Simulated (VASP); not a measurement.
# LiSi16C16 (a cell with a defect) in VASP: notebook

LiSi16C16 (a cell with a defect) is run at these levels: PBE; tasks: single point.

Program: VASP 6.6.1. These are calculated values, not measurements. Logs are shortened: lines on timing, memory, paths and dates and some standing lists are left out, and cuts for length are marked.

### Step 1. The cell of the first run

The cell holds a defect, 33 atoms: a = 7.586 Å, b = 7.586 Å, c = 7.586 Å, α = 109.47°, β = 109.47°, γ = 109.47°.

### Step 2. Single point, PBE (with an interstitial atom, then relaxed in part)

INCAR reads:

```
SYSTEM = LiSi16C16
  ALGO = Normal
  EDIFF = 1E-6
  ENCUT = 520
  GGA = PE
  ISIF = 2
  ISMEAR = 0
  LASPH = .TRUE.
  LCHARG = .FALSE.
  LREAL = Auto
  LWAVE = .FALSE.
  NBANDS = 88
  NELECT = 130.0
  NELM = 100
  PREC = Accurate
  SIGMA = 0.02
```

KPOINTS reads:

```
Automatic mesh
0
Gamma
  2 2 2
  0.5 0.5 0.5
```

POSCAR reads:

```
LiSi16C16
1.0
   -4.3797259407     -4.3797259407      4.3797259407
    4.3797259407     -4.3797259407     -4.3797259407
    4.3797259407      4.3797259407      4.3797259407
Si C Li
16 16 1
Direct
    0.2465926401      0.7488616549      0.2484199392
   -0.0003307096      0.7308332974      0.4999646263
    0.5012107857      0.5019426595      0.2530466627
    0.2512201683      0.4988680472      0.4999648801
   -0.0003246607      0.4988696221      0.7515096223
    0.7481291536      0.7488610065      0.7468832447
    0.5012124774      0.7534877463      0.0015022416
   -0.0003294022      0.0004048636      0.2303870365
    0.7481307327      0.2473250537      0.2484202681
    0.4981366974      0.2519497079      0.4999648758
    0.2692485907      0.2699830551      0.7695428176
   -0.0003249096      0.2519503901     -0.0015724954
    0.7527591099      0.5019441729      0.0015022048
    0.7301058309      0.0004037664      0.4999648251
    0.4981375289      0.0004065872      0.7515099904
    0.2512218186      0.0004068115     -0.0015724854
    0.2496731833      0.5004041619      0.2499635299
   -0.0003249062      0.4912430170      0.4999649584
    0.4996758039      0.2504061000      0.2499658853
    0.2474155875      0.2481463829      0.4999647799
   -0.0003242706      0.2481473444      0.7477061422
    0.7496747645      0.5004051421      0.7499638631
    0.5088433544      0.5095725980      0.0091325487
    0.9996755800      0.7526658908      0.2522227456
    0.7519346495      0.0004061370      0.2522237145
    0.4905112048      0.0004050940      0.4999650045
    0.2474177418      0.0004079371      0.7477070753
   -0.0003241524      0.0004050536     -0.0092026317
    0.7496767566      0.2504064954     -0.0000348262
    0.7519326513      0.7526646581      0.4999649329
    0.4996746062      0.7504055949      0.7499663495
    0.2496766650      0.7504063541     -0.0000353000
   -0.0003089944      0.0004181701      0.4999651839
```

Potentials or basis: VASP PAW PBE potentials, release 64 (Si, C, Li_sv).

Launch:

```
> cat potpaw_PBE.64/Si/POTCAR potpaw_PBE.64/C/POTCAR potpaw_PBE.64/Li_sv/POTCAR > POTCAR
> mpirun -np 1 vasp_std > vasp.out
```

OUTCAR:

```text
SYSTEM = LiSi16C16
   EDIFF = 1E-6
   ENCUT = 520
   GGA = PE
   ISIF = 2
   ISMEAR = 0
   LASPH = .TRUE.
   LREAL = Auto
   NELECT = 130.0
   NELM = 100
   PREC = Accurate

 ion  position               nearest neighbor table
   1  0.247  0.749  0.248-  26 1.89  24 1.89  32 1.90  17 1.90  14 3.00  13 3.06   5 3.08  12 3.08
                             8 3.09   2 3.09   3 3.11   7 3.11  16 3.11   4 3.11  10 3.12  15 3.12
   2  1.000  0.731  0.500-  18 1.82  30 1.94  24 1.94  27 1.94  33 2.04   9 3.00   5 3.00   4 3.00
                             3 3.09   6 3.09  13 3.09  16 3.09   1 3.09  15 3.09
   3  0.501  0.502  0.253-  23 1.89  30 1.89  17 1.90  19 1.90  11 3.00   6 3.06   4 3.08  10 3.08
                             2 3.09  14 3.09  12 3.11  16 3.11   1 3.11   9 3.11   7 3.12  13 3.12
   4  0.251  0.499  0.500-  18 1.89  20 1.89  17 1.90  31 1.90   2 3.00  10 3.06   3 3.08   6 3.08
                            11 3.09   8 3.09   7 3.11  12 3.11  15 3.11   1 3.11   9 3.12   5 3.12
   5  1.000  0.499  0.752-  18 1.89  21 1.89  22 1.90  32 1.90   2 3.00  12 3.06  13 3.08   1 3.08
                            11 3.09  14 3.09   7 3.11  16 3.11   6 3.11  10 3.11   9 3.12   4 3.12
   6  0.748  0.749  0.747-  28 1.89  30 1.89  31 1.90  22 1.90   8 3.00   3 3.06   4 3.08  10 3.08
                             2 3.09  14 3.09   7 3.11  13 3.11  15 3.11   5 3.11  12 3.12  16 3.12
   7  0.501  0.753  0.002-  23 1.89  25 1.89  31 1.90  32 1.90  11 3.00   9 3.06  16 3.08  15 3.08
                             8 3.09  14 3.09   6 3.11   5 3.11   4 3.11   1 3.11   3 3.12  13 3.12
   8  1.000  0.000  0.230-  28 1.82  25 1.94  24 1.94  20 1.94  33 2.04   6 3.00  12 3.00  16 3.00
                             7 3.09   9 3.09  13 3.09   4 3.09   1 3.09  10 3.09
   9  0.748  0.247  0.248-  18 1.89  25 1.89  19 1.90  29 1.90   2 3.00   7 3.06  16 3.08  15 3.08
[... 19 lines left out ...]
  21  1.000  0.248  0.748-  12 1.89   5 1.89  11 1.94  14 1.94  33 2.17
  22  0.750  0.500  0.750-   5 1.90  13 1.90  10 1.90   6 1.90
  23  0.509  0.510  0.009-  11 1.82   3 1.89  13 1.89   7 1.89
  24  1.000  0.753  0.252-   1 1.89  13 1.89   8 1.94   2 1.94  33 2.17
  25  0.752  0.000  0.252-   7 1.89   9 1.89   8 1.94  14 1.94  33 2.17
  26  0.491  0.000  0.500-  14 1.82   1 1.89  15 1.89  10 1.89
  27  0.247  0.000  0.748-  15 1.89  16 1.89  11 1.94   2 1.94  33 2.17
  28  1.000  0.000  0.991-   8 1.82   6 1.89  16 1.89  12 1.89
  29  0.750  0.250  1.000-  12 1.90   9 1.90  13 1.90  15 1.90
  30  0.752  0.753  0.500-   6 1.89   3 1.89   2 1.94  14 1.94  33 2.17
  31  0.500  0.750  0.750-   7 1.90   6 1.90   4 1.90  15 1.90
  32  0.250  0.750  1.000-   7 1.90   5 1.90  16 1.90   1 1.90
  33  1.000  0.000  0.500-  11 2.04   8 2.04   2 2.04  14 2.05  20 2.17  27 2.17  24 2.17  21 2.17
                            25 2.17  30 2.17

  LATTYP: Found a body centered cubic cell.
 ALAT       =     8.7594518814

  Lattice vectors:

 A1 = (  -4.3797259407,  -4.3797259407,   4.3797259407)
 A2 = (   4.3797259407,  -4.3797259407,  -4.3797259407)
 A3 = (   4.3797259407,   4.3797259407,   4.3797259407)

Analysis of symmetry for initial positions (statically):
=====================================================================
 Subroutine PRICEL returns:
 Original cell was already a primitive cell.

 Routine SETGRP: Setting up the symmetry group for a
 body centered cubic supercell.

 Subroutine GETGRP returns: Found  4 space group operations
 (whereof  1 operations were pure point group operations)
 out of a pool of 48 trial point group operations.

The static configuration has the point symmetry C_1 .
 The point group associated with its full space group is C_2v.

Analysis of symmetry for dynamics (positions and initial velocities):
=====================================================================
 Subroutine PRICEL returns:
 Original cell was already a primitive cell.

 Routine SETGRP: Setting up the symmetry group for a
 body centered cubic supercell.

 Subroutine GETGRP returns: Found  4 space group operations
 (whereof  1 operations were pure point group operations)
 out of a pool of 48 trial point group operations.

The dynamic configuration has the point symmetry C_1 .
 The point group associated with its full space group is C_2v.

 Subroutine INISYM returns: Found  4 space group operations
 (whereof  1 operations are pure point group operations),
 and found     1 'primitive' translations

----------------------------------------------------------------------------------------

                                     Primitive cell

  volume of cell :     336.0476
[... 46 lines left out ...]
                 1           1
                 2           2
                 3           3
                 4           4
                 5           5
                 6           6
[... 25 lines left out ...]
                32          32
                33          33

----------------------------------------------------------------------------------------

 KPOINTS: Automatic mesh

Automatic generation of k-mesh.
 Grid dimensions read from file:
 generate k-points for:    2    2    2

 Generating k-lattice:

  Cartesian coordinates                     Fractional coordinates (reciprocal lattice)
     0.000000000 -0.057081197  0.057081197     0.500000000  0.000000000  0.000000000
     0.057081197 -0.057081197  0.000000000     0.000000000  0.500000000  0.000000000
     0.057081197  0.000000000  0.057081197     0.000000000  0.000000000  0.500000000

  Length of vectors
     0.080725003  0.080725003  0.080725003

  Shift w.r.t. Gamma in fractional coordinates (k-lattice)
     0.500000000  0.500000000  0.500000000

 Subroutine IBZKPT returns following result:
 ===========================================

 Found      3 irreducible k-points:

 Following reciprocal coordinates:
            Coordinates               Weight
  0.250000  0.250000  0.250000      2.000000
 -0.250000  0.250000  0.250000      4.000000
  0.250000  0.250000 -0.250000      2.000000
   k-points           NKPTS =      3   k-points in BZ     NKDIM =      3   number of bands    NBANDS=     88
   number of dos      NEDOS =    301   number of ions     NIONS =     33
   total plane-waves  NPLWV = 175616
   dimension x,y,z NGX =    56 NGY =   56 NGZ =   56
   dimension x,y,z NGXF=   112 NGYF=  112 NGZF=  112
   ions per type =              16  16   1
   NGX,Y,Z   is equivalent  to a cutoff of  12.27, 12.27, 12.27 a.u.
   NGXF,Y,Z  is equivalent  to a cutoff of  24.54, 24.54, 24.54 a.u.
 SYSTEM =  LiSi16C16
   PREC   = accura    normal or accurate (medium, high low for compatibility)
   ISTART =      0    job   : 0-new  1-cont  2-samecut
   ICHARG =      2    charge: 1-file 2-atom 10-const
   ISPIN  =      1    spin polarized calculation?
   LNONCOLLINEAR =      F non collinear calculations
   LSORBIT =      F    spin-orbit coupling
   LASPH  =      T    aspherical Exc in radial PAW
   ENCUT  =  520.0 eV  38.22 Ry    6.18 a.u.  14.10 14.10 14.10*2*pi/ulx,y,z
   NELM   =    100;   NELMIN=  2; NELMDL= -5     # of ELM steps
   EDIFF  = 0.1E-05   stopping-criterion for ELM
   LREAL  =      T    real-space projection
   EDIFFG = 0.1E-04   stopping-criterion for IOM
   NSW    =      0    number of steps for IOM
[... 5 lines left out ...]
   TEBEG  =    0.0;   TEEND  =   0.0 temperature during run
   PSTRESS=    0.0 pullay stress
   NELECT =     130.0000    total number of electrons
   NUPDOWN=      -1.0000    fix difference up-down
   EMIN   =  10.00;   EMAX   =-10.00  energy-range for DOS
   EFERMI =   0.00;   METHOD = LEGACY
   ISMEAR =     0;   SIGMA  =   0.02  broadening in eV -4-tet -1-fermi 0-gaus
   EFERMI_NEDOS =   21; number of points for ismear=-14 and -15
   IALGO  =     38    algorithm
   IMIX   =      4    mixing-type and parameters
     AMIX     =   0.40;   BMIX     =  1.00
     AMIX_MAG =   1.60;   BMIX_MAG =  1.00
  volume/ion in A,a.u.               =      10.18        68.72
  Fermi-wavevector in a.u.,A,eV,Ry     =   1.192859  2.254176 19.359893  1.422912
  Thomas-Fermi vector in A             =   2.328887
   LORBIT       =      0    0 simple, 1 ext, 2 COOP (PROOUT), +10 PAW based schemes
   GGA     = PE    functional components
   LHFCALC =     F    Hartree Fock is set to
   AEXX    =    0.0000 exact exchange contribution
   IVDW    =     0    specifies the selected vdW correction
   LEPSILON=     F    determine dielectric tensor
   LRPA    =     F    only Hartree local field effects (RPA)
 non-spin polarized calculation
 Gauss-broadening in eV      SIGMA  =   0.02
  energy-cutoff  :      520.00
  volume of cell :      336.05
 maximum number of plane-waves:      9092
   NGX = 29   NGY = 29   NGZ = 29

 number of electron     129.9999980 magnetization

 Free energy of the ion-electron system (eV)
  ---------------------------------------------------
  ext. energy  EPLUGINS =         0.00000000
  ---------------------------------------------------
  free energy    TOTEN  =      -249.63668154 eV

  energy without entropy =     -249.63668154  energy(sigma->0) =     -249.63668154

 E-fermi :   7.7669     XC(G=0): -11.3323

 val. band max:        7.5122806449   @ k =   0.2500   0.2500   0.2500
 cond. band min:      10.1804521761   @ k =  -0.2500   0.2500   0.2500
 fundamental gap:      2.6681715312
 Fermi energy:         7.7669021422

 k-point     1 :       0.2500    0.2500    0.2500
  band No.  band energies     occupation
      1     -37.6869      2.00000
      2      -6.0449      2.00000
      3      -6.0449      2.00000
      4      -6.0448      2.00000
      5      -5.9741      2.00000
      6      -3.4765      2.00000
[... 229 lines left out ...]
     76      13.3078      0.00000
     77      13.5041      0.00000
 [bands above 77 left out]

------------------------ aborting loop because EDIFF is reached ----------------------------------------

  FORCE on cell =-STRESS in cart. coord.  units (eV):
  Direction    XX          YY          ZZ          XY          YZ          ZX
  --------------------------------------------------------------------------------------
  -------------------------------------------------------------------------------------
  Total       -4.4027742     -4.4069894     -4.4027742      0.0000000      0.0000000     -0.0119262
  in kB      -20.9911486    -21.0112454    -20.9911486      0.0000000      0.0000000     -0.0568608
  external PRESSURE =     -20.9978475 kB  Pullay stress =       0.0000000 kB

 VOLUME and BASIS-vectors are now :
 -----------------------------------------------------------------------------
  energy-cutoff  :      520.00
  volume of cell :      336.05
      direct lattice vectors                 reciprocal lattice vectors
    -4.379725941 -4.379725941  4.379725941     0.000000000 -0.114162394  0.114162394
     4.379725941 -4.379725941 -4.379725941     0.114162394 -0.114162394  0.000000000
     4.379725941  4.379725941  4.379725941     0.114162394  0.000000000  0.114162394

 POSITION                                       TOTAL-FORCE (eV/Angst)
 -----------------------------------------------------------------------------------
      3.28781     -3.27181     -1.11179         0.001908     -0.004812      0.005144
      1.01228     -5.38942      3.36714        -0.012101      0.012516      0.012101
      1.11148     -3.28526      1.10507        -0.005732     -0.001444     -0.005732
      3.27434     -1.09547      1.10508         0.003768      0.001696     -0.003768
      1.09801     -3.27181      5.48480        -0.001908     -0.004812     -0.005144
      3.27435     -3.28526      3.26794         0.005732     -0.001444      0.005732
[... 25 lines left out ...]
      6.57263     -0.00052      2.18651         0.000000     -0.000734     -0.000000
     -2.18683     -2.19049      6.56625        -0.000000     -0.000249      0.000000
 -----------------------------------------------------------------------------------
    total drift:                               -0.070124     -0.003760      0.081805

  FREE ENERGIE OF THE ION-ELECTRON SYSTEM (eV)
  ---------------------------------------------------
  free  energy   TOTEN  =      -249.6366815439 eV

  energy  without entropy=     -249.6366815439  energy(sigma->0) =     -249.63668154
```

It took 3.9 min on 1 thread of Intel Xeon Platinum 8375C at 2.90GHz (Ice Lake), shared host; peak memory 0.42 GiB.

What came out:

```
Free energy   : -249.6367 eV
Largest force : 0.021 eV/Å
```

Forces in eV/Å, atoms in the order of the input:
```
Si   0.002 -0.005  0.005
Si  -0.012  0.013  0.012
Si  -0.006 -0.001 -0.006
Si   0.004  0.002 -0.004
Si  -0.002 -0.005 -0.005
Si   0.006 -0.001  0.006
Si  -0.004  0.005  0.001
Si  -0.012 -0.012 -0.012
Si   0.005 -0.005  0.002
Si  -0.004  0.002  0.004
Si   0.012 -0.012  0.012
Si  -0.001  0.005  0.004
Si   0.001  0.005 -0.004
Si   0.012  0.013 -0.012
Si  -0.005 -0.005 -0.002
Si   0.004  0.005 -0.001
C    0.000 -0.001  0.000
C   -0.001 -0.001  0.001
C    0.000 -0.001  0.000
C    0.000 -0.020  0.000
C    0.018  0.001 -0.001
C    0.000 -0.001  0.000
C   -0.001  0.000 -0.001
C   -0.018  0.001  0.001
C    0.001  0.001 -0.018
C    0.001 -0.001 -0.001
C   -0.001  0.001  0.018
C    0.001  0.000  0.001
C    0.000 -0.001  0.000
C    0.000  0.021  0.000
C    0.000 -0.001  0.000
C    0.000 -0.001  0.000
Li   0.000  0.000  0.000
```

Caveat: the cell carries a net charge on a neutralising background, which shifts energy and pressure; the cell differs from its parent crystal (with an interstitial atom, then relaxed in part); the cell is charged against a uniform background, so pressure and absolute levels hang on convention; the cutoff is under 1.25 times the usual one of these potentials, so pressure, stress and relaxed cells hold a basis-set (Pulay) error.

### Step 3. Single point, PBE

INCAR reads:

```
SYSTEM = LiSi16C16
ALGO = Normal ; EDIFF = 1E-6
ENCUT = 520 ; GGA = PE
ISIF = 2 ; ISMEAR = 0
LASPH = .TRUE. ; LCHARG = .TRUE.
LELF = .TRUE. ; LREAL = Auto
LVHAR = .TRUE. ; LWAVE = .FALSE.
NBANDS = 88 ; NELECT = 130.0
NELM = 100 ; PREC = Accurate
SIGMA = 0.02
```

KPOINTS is that of step 2.

POSCAR reads:

```
LiSi16C16
1.0
   -4.3797259407     -4.3797259407      4.3797259407
    4.3797259407     -4.3797259407     -4.3797259407
    4.3797259407      4.3797259407      4.3797259407
Si C Li
16 16 1
Direct
    0.2469173904      0.7484558496      0.2484550437
   -0.0000059364      0.7304274385      0.4999997784
    0.5015354910      0.5015367468      0.2530817031
    0.2515449631      0.4984622393      0.5000000068
    0.0000001142      0.4984637234      0.7515447415
    0.7484539088      0.7484551646      0.7469183105
    0.5015373176      0.7530819382      0.0015374250
   -0.0000045665     -0.0000009133      0.2304221802
    0.7484555071      0.2469192170      0.2484553862
    0.4984614402      0.2515438214      0.4999998926
    0.2695733742      0.2695771416      0.7695779475
   -0.0000001142      0.2515445064     -0.0015374250
    0.7530838789      0.5015382309      0.0015373108
    0.7304306350     -0.0000020549      0.5000000068
    0.4984623535      0.0000007991      0.7515451982
    0.2515466755      0.0000010275     -0.0015373108
    0.2499980626      0.4999984085      0.2499987476
   -0.0000001142      0.4908371047      0.5000001209
    0.5000005776      0.2500002317      0.2500010308
    0.2477403871      0.2477405013      0.4999998926
    0.0000004566      0.2477414146      0.7477411930
    0.7499995535      0.4999992076      0.7499989827
    0.5091681603      0.5091667904      0.0091676969
    1.0000003560      0.7522600831      0.2522579072
    0.7522593981      0.0000003425      0.2522588205
    0.4908359631     -0.0000007991      0.5000001209
    0.2477425562      0.0000021691      0.7477422205
    0.0000005708     -0.0000007991     -0.0091674686
    0.7500014943      0.2500005742      0.0000002283
    0.7522574573      0.7522588273      0.5000000068
    0.4999994360      0.7499997818      0.7500014943
    0.2500013733      0.7500004668     -0.0000002283
    0.0000157544      0.0000123295      0.5000002351
```

Potentials or basis: VASP PAW PBE potentials, release 64 (Si, C, Li_sv).

Launch:

```
> cat potpaw_PBE.64/Si/POTCAR potpaw_PBE.64/C/POTCAR potpaw_PBE.64/Li_sv/POTCAR > POTCAR
> mpirun -np 1 vasp_std > vasp.out
```

It took 3.4 min on 1 thread of Intel Xeon Platinum 8375C at 2.90GHz (Ice Lake), shared host; peak memory 0.42 GiB.

The run converged. Its results:

| Property | Result |
| --- | --- |
| Free energy | -249.6367 eV |
| Largest force | 0.022 eV/Å |

Forces in eV/Å, atoms in the order of the input:
```
Si   0.002 -0.006  0.006
Si  -0.013  0.012  0.013
Si  -0.006 -0.002 -0.006
Si   0.006  0.002 -0.006
Si  -0.002 -0.006 -0.006
Si   0.006 -0.002  0.006
Si  -0.006  0.006  0.002
Si  -0.013 -0.013 -0.013
Si   0.006 -0.006  0.002
Si  -0.006  0.002  0.006
Si   0.013 -0.013  0.013
Si  -0.002  0.006  0.006
Si   0.002  0.006 -0.006
Si   0.013  0.012 -0.013
Si  -0.006 -0.006 -0.002
Si   0.006  0.006 -0.002
C    0.000  0.000  0.000
C    0.005 -0.005 -0.005
C    0.000  0.000  0.000
C    0.000 -0.017  0.000
C    0.017  0.000  0.000
C    0.000  0.000  0.000
C   -0.005  0.005 -0.005
C   -0.017  0.000  0.000
C    0.000  0.000 -0.017
C   -0.005 -0.005  0.005
C    0.000  0.000  0.017
C    0.005  0.005  0.005
C    0.000  0.000  0.000
C    0.000  0.017  0.000
C    0.000  0.000  0.000
C    0.000  0.000  0.000
Li   0.000  0.000  0.000
```

Levels at points of the mesh, in eV from the Fermi level:
```
           k point  band 61  band 62  band 63  band 64  band 65  band 66  band 67  band 68  band 69  band 70
(0.25, 0.25, 0.25)    -0.28    -0.28    -0.28    -0.25    -0.25     3.76     3.76     3.76     3.85     3.85
```

Caveat: the cell carries a net charge on a neutralising background, which shifts energy and pressure; the cell is charged against a uniform background, so pressure and absolute levels hang on convention; the cutoff is under 1.25 times the usual one of these potentials, so pressure, stress and relaxed cells hold a basis-set (Pulay) error.

[end of part 1 of 2]
